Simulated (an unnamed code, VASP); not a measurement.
# Cross-check of HfB26P27 (Hf_B) between VASP and the unnamed code, part 2 of 2

Wanted: the spread between two codes on one cell, functional and k mesh. Of the first pair: The structure shown is the start of the unnamed-code relaxation below; VASP solves that cell, so the two are compared at the walk's first step.

VASP 6.6.1 and the unnamed code.

So far. Step 3 (VASP: single point, r2SCAN, start cell, pair 1): The run ends at a pressure of 13.77 GPa, with forces up to 15 eV/Å.

## 5. The unnamed code: relaxation, r2SCAN

This run makes the geometry at which the two programs are then compared.

The structure compared here is the end of the unnamed-code relaxation.

This is the run of step 2 again, met here at its other cell.

## 6. VASP: single point, r2SCAN, relaxed atoms in a fixed cell, pair 2

The same cell, functional and mesh now go to VASP, with its own data sets.

INCAR reads:

```
SYSTEM = HfB26P27
PREC = Accurate
ENCUT = 460
EDIFF = 1E-06
NELM = 120
ISMEAR = 0
SIGMA = 0.01
LREAL = Auto
ALGO = Normal
METAGGA = R2SCAN
LASPH = .TRUE.
NELECT = 224
NBANDS = 152
LORBIT = 11
LWAVE = .FALSE.
LCHARG = .FALSE.
ISIF = 2
ISYM = 0
GGA_COMPAT = .FALSE.
EFERMI = MIDGAP
LMIXTAU = .TRUE.
KPAR = 4
```

POSCAR reads:

```
HfB26P27
1.0
    0.0000000000      6.8045562300      6.8045562300
    6.8045562300      0.0000000000      6.8045562300
    6.8045562300      6.8045562300      0.0000000000
B P Hf
26 27 1
Direct
    0.0013685342      0.0013431824      0.0015673350
    0.0013899094      0.0013155124      0.3350544408
    0.0044437561      0.9998620017      0.6676614115
    0.0020127949      0.3337359175      0.0022115956
    0.0044436796      0.3339270321      0.3336060236
    0.9998985206      0.3356511879      0.6693860769
    0.0015970141      0.6680657583      0.0017958149
    0.0013685275      0.6678308932      0.3350836660
    0.0019971886      0.6684888568      0.6674694550
    0.3348556400      0.0013155124      0.0015887102
    0.3348090052      0.0012734250      0.3350078059
    0.3332242165      0.9996760868      0.6694479794
    0.3334072229      0.3339270321      0.0046424803
    0.3332226106      0.3357100752      0.3334214114
    0.3228082828      0.3390388368      0.6727583089
    0.3348848652      0.6678308932      0.0015673283
    0.3348474014      0.6678699045      0.3350462022
    0.3333962566      0.6709192986      0.6676627970
    0.6674626108      0.9998620017      0.0046425568
    0.6692491787      0.9996760868      0.3334230172
    0.6725561612      0.9892913819      0.6727549620
    0.6691872762      0.3356511879      0.0000973214
    0.6725595082      0.3390388368      0.3230070835
    0.6672706543      0.6684888568      0.0021959893
    0.6674639963      0.6709192986      0.3335950573
    0.6691940219      0.6663606225      0.6693928227
    0.2503345896      0.2520672438      0.2505333903
    0.2451249351      0.2525644310      0.5863050922
    0.2515139371      0.2512214168      0.9189319336
    0.2510714542      0.5847009577      0.2512702549
    0.2515066971      0.5852197064      0.5849391891
    0.2516185719      0.5843537244      0.9180933126
    0.2514042761      0.9178843323      0.2516030768
    0.2503205885      0.9168043936      0.5858050963
    0.2510671008      0.9175329304      0.9184422462
    0.5861062914      0.2525644310      0.2453237359
    0.5393811161      0.2058503166      0.5395799169
    0.5811471977      0.2475844997      0.9318900358
    0.5847403884      0.5852197064      0.2517054978
    0.5811238565      0.5981987852      0.5813226573
    0.5849904166      0.5843046345      0.9180517522
    0.5856062956      0.9168043936      0.2505193893
    0.5861162302      0.9115849733      0.5863150310
    0.5847533950      0.9179883224      0.9189286211
    0.9187331329      0.2512214168      0.2517127378
    0.9316912351      0.2475844997      0.5813459984
    0.9178495335      0.2514480743      0.9180483342
    0.9178945119      0.5843537244      0.2518173726
    0.9178529516      0.5843046345      0.5851892174
    0.9180769451      0.5845416753      0.9182757458
    0.9182434454      0.9175329304      0.2512659016
    0.9187298204      0.9179883224      0.5849521958
    0.9178863960      0.9180950316      0.9180851967
    0.6360095005      0.3025429295      0.6362083012
```

KPOINTS reads:

```
Points of the shifted mesh
8
Reciprocal
 0.2500000000  0.2500000000  0.2500000000 1
 0.2500000000  0.2500000000  0.7500000000 1
 0.2500000000  0.7500000000  0.2500000000 1
 0.2500000000  0.7500000000  0.7500000000 1
 0.7500000000  0.2500000000  0.2500000000 1
 0.7500000000  0.2500000000  0.7500000000 1
 0.7500000000  0.7500000000  0.2500000000 1
 0.7500000000  0.7500000000  0.7500000000 1
```

The projector-augmented-wave data sets are B, P and Hf_pv (PBE family, release 64).

Command:

```sh
$ mpirun -np 8 vasp_std
```

The log of the run:

```text
[banner, memory and clock lines left out]
running    8 mpi-ranks, on    1 nodes
[...]
[... a notice as in an earlier step ...]

 [... a notice as in an earlier step ...]

 LDA part: xc-table for (None), standard interpolation
 POSCAR, INCAR and KPOINTS ok, starting setup
[...]
entering main loop
       N       E                     dE             d eps       ncg     rms          rms(c)
DAV:   1     0.559136325400E+03    0.55914E+03   -0.96327E+04  2432   0.124E+03
DAV:   2    -0.473969592719E+03   -0.10331E+04   -0.97314E+03  2928   0.233E+02
DAV:   3    -0.542680034760E+03   -0.68710E+02   -0.67577E+02  3032   0.549E+01
DAV:   4    -0.544105212651E+03   -0.14252E+01   -0.14138E+01  3008   0.852E+00
DAV:   5    -0.544144119052E+03   -0.38906E-01   -0.38794E-01  3008   0.125E+00BRMIX: very serious problems
 the old and the new charge density differ
 old charge density:   223.00000 new  224.00000
BRMIX: very serious problems
 the old and the new charge density differ
 old charge density:   223.00000 new  224.00000
BRMIX: very serious problems
 the old and the new charge density differ
 old charge density:   223.00000 new  224.00000
BRMIX: very serious problems
 the old and the new charge density differ
 old charge density:   223.00000 new  224.00000
    0.731E+01
DAV:   6    -0.511692807418E+03    0.32451E+02   -0.29191E+01  2824   0.116E+01    0.447E+01
DAV:   7    -0.478214369477E+03    0.33478E+02   -0.82364E+00  2904   0.733E+00    0.454E+00
DAV:   8    -0.488317566322E+03   -0.10103E+02   -0.12373E+01  2616   0.867E+00    0.639E+00
DAV:   9    -0.489746821903E+03   -0.14293E+01   -0.74326E-01  2912   0.237E+00    0.450E+00
[...]
DAV:  19    -0.490547308510E+03   -0.22101E-05   -0.42789E-06  2584   0.564E-03    0.524E-03
DAV:  20    -0.490547310740E+03   -0.22300E-05   -0.17713E-06  1760   0.438E-03    0.455E-03
DAV:  21    -0.490547310739E+03    0.16007E-08   -0.42837E-07  1456   0.204E-03
   1 F= -.49054731E+03 E0= -.49054731E+03  d E =-.514776E-68
```

Parts of OUTCAR (step 6):

```text
  Total       27.1954765     27.2019368     27.1942770     -1.7804892     -1.7872982     -1.7692799
  in kB       69.1477157     69.1641417     69.1446659     -4.5271043     -4.5444170     -4.4986034
  external PRESSURE =      69.1521745 kB  Pullay stress =       0.0000000 kB

 POSITION                                       TOTAL-FORCE (eV/Angst)
 -----------------------------------------------------------------------------------
      0.01980      0.01998      0.01845        -0.000328     -0.000823     -0.000207
      2.28885      2.28935      0.01841        -0.000780     -0.000504      0.001425
     11.34676      4.57338      6.83386         0.002235     -0.004295      0.002173
      2.28597      0.02875      2.28462        -0.003030     -0.001772     -0.003078
      4.54227      2.30028      2.30246         0.001191      0.001638     -0.003983
      6.83883     11.35874      9.08782        -0.001835     -0.000926     -0.002355
      4.55811      0.02309      4.55676         0.001593      0.002226      0.001928
      6.82439      2.28941      4.55361        -0.000869      0.000162     -0.001193
      9.09060      4.55542      4.56236        -0.004017     -0.001623     -0.001902
      0.01976      2.28935      2.28750         0.001307     -0.000926     -0.000774
      2.28824      4.55781      2.28689         0.000514     -0.000341      0.000539
     11.35765      6.82274      9.06980        -0.000405     -0.001267      0.002508
      2.30382      2.30028      4.54091        -0.004256      0.002056      0.001697
      4.55314      4.53622      4.55179        -0.002298      0.001277     -0.002400
[...]
-----------------------------------------------------------------------------------
    total drift:                                0.014024     -0.012320      0.010898

  FREE ENERGIE OF THE ION-ELECTRON SYSTEM (eV)
  ---------------------------------------------------
  free  energy   TOTEN  =      -490.5473107385 eV

  energy  without entropy=     -490.5473107385  energy(sigma->0) =     -490.54731074

[... 1 part as in an earlier step ...]

[... 1 further part left out ...]
```

The run ends at a pressure of 6.92 GPa, with forces up to 0.042 eV/Å.

## 7. Differences

The two programs side by side:

| quantity | unnamed code | VASP | difference |
| --- | --- | --- | --- |
| gap on the k mesh (eV) | 0.245 | 0.247 | -0.002 |

The largest component of a force difference here is 24 meV/Å. A gap on the mesh is an upper bound, since the band edges may lie between its points; neither run holds spin-orbit coupling, which can move the band edges of a compound of Hf. The cell carries a charge of -1 e against a uniform background, so its pressure also hangs on how the neutralising background is counted, and in a defect's cell a gap may be the spacing between its levels.

## 8. Results

```
r.m.s. force difference (single point, r2SCAN, start cell, pair 1)                            : 3.3 % of the r.m.s. force
difference in gap on the k mesh (single point, r2SCAN, relaxed atoms in a fixed cell, pair 2) : -0.0020 eV
```

The r.m.s. force difference is 3.3 % of the r.m.s. force (single point, r2SCAN, start cell, pair 1), beyond the 3 % picked in this series as the mark of a large difference. The data sets hold unlike numbers of valence electrons (240 in the unnamed code and 224 in VASP), so part of the differences may come from the potentials. What causes the difference of the single point, r2SCAN, start cell, pair 1 pair stays open here. How closely two codes agree says nothing of how well the functional describes the real material.

[Lines on the potential files, build, host, timing and source positions are cut from VASP's logs without a mark.]

[Logs are printed without paths, hosts, clocks, repeated set-up lines and the standing remarks that a program may print on its own settings, such as how far it seeks lower states.]

[Hosts, paths, dates, database ids (printed as entryN), source tags and the programs' standing remarks are cut or masked in the printed files.]

[VASP runs that did not converge can be left out without a line of their own.]
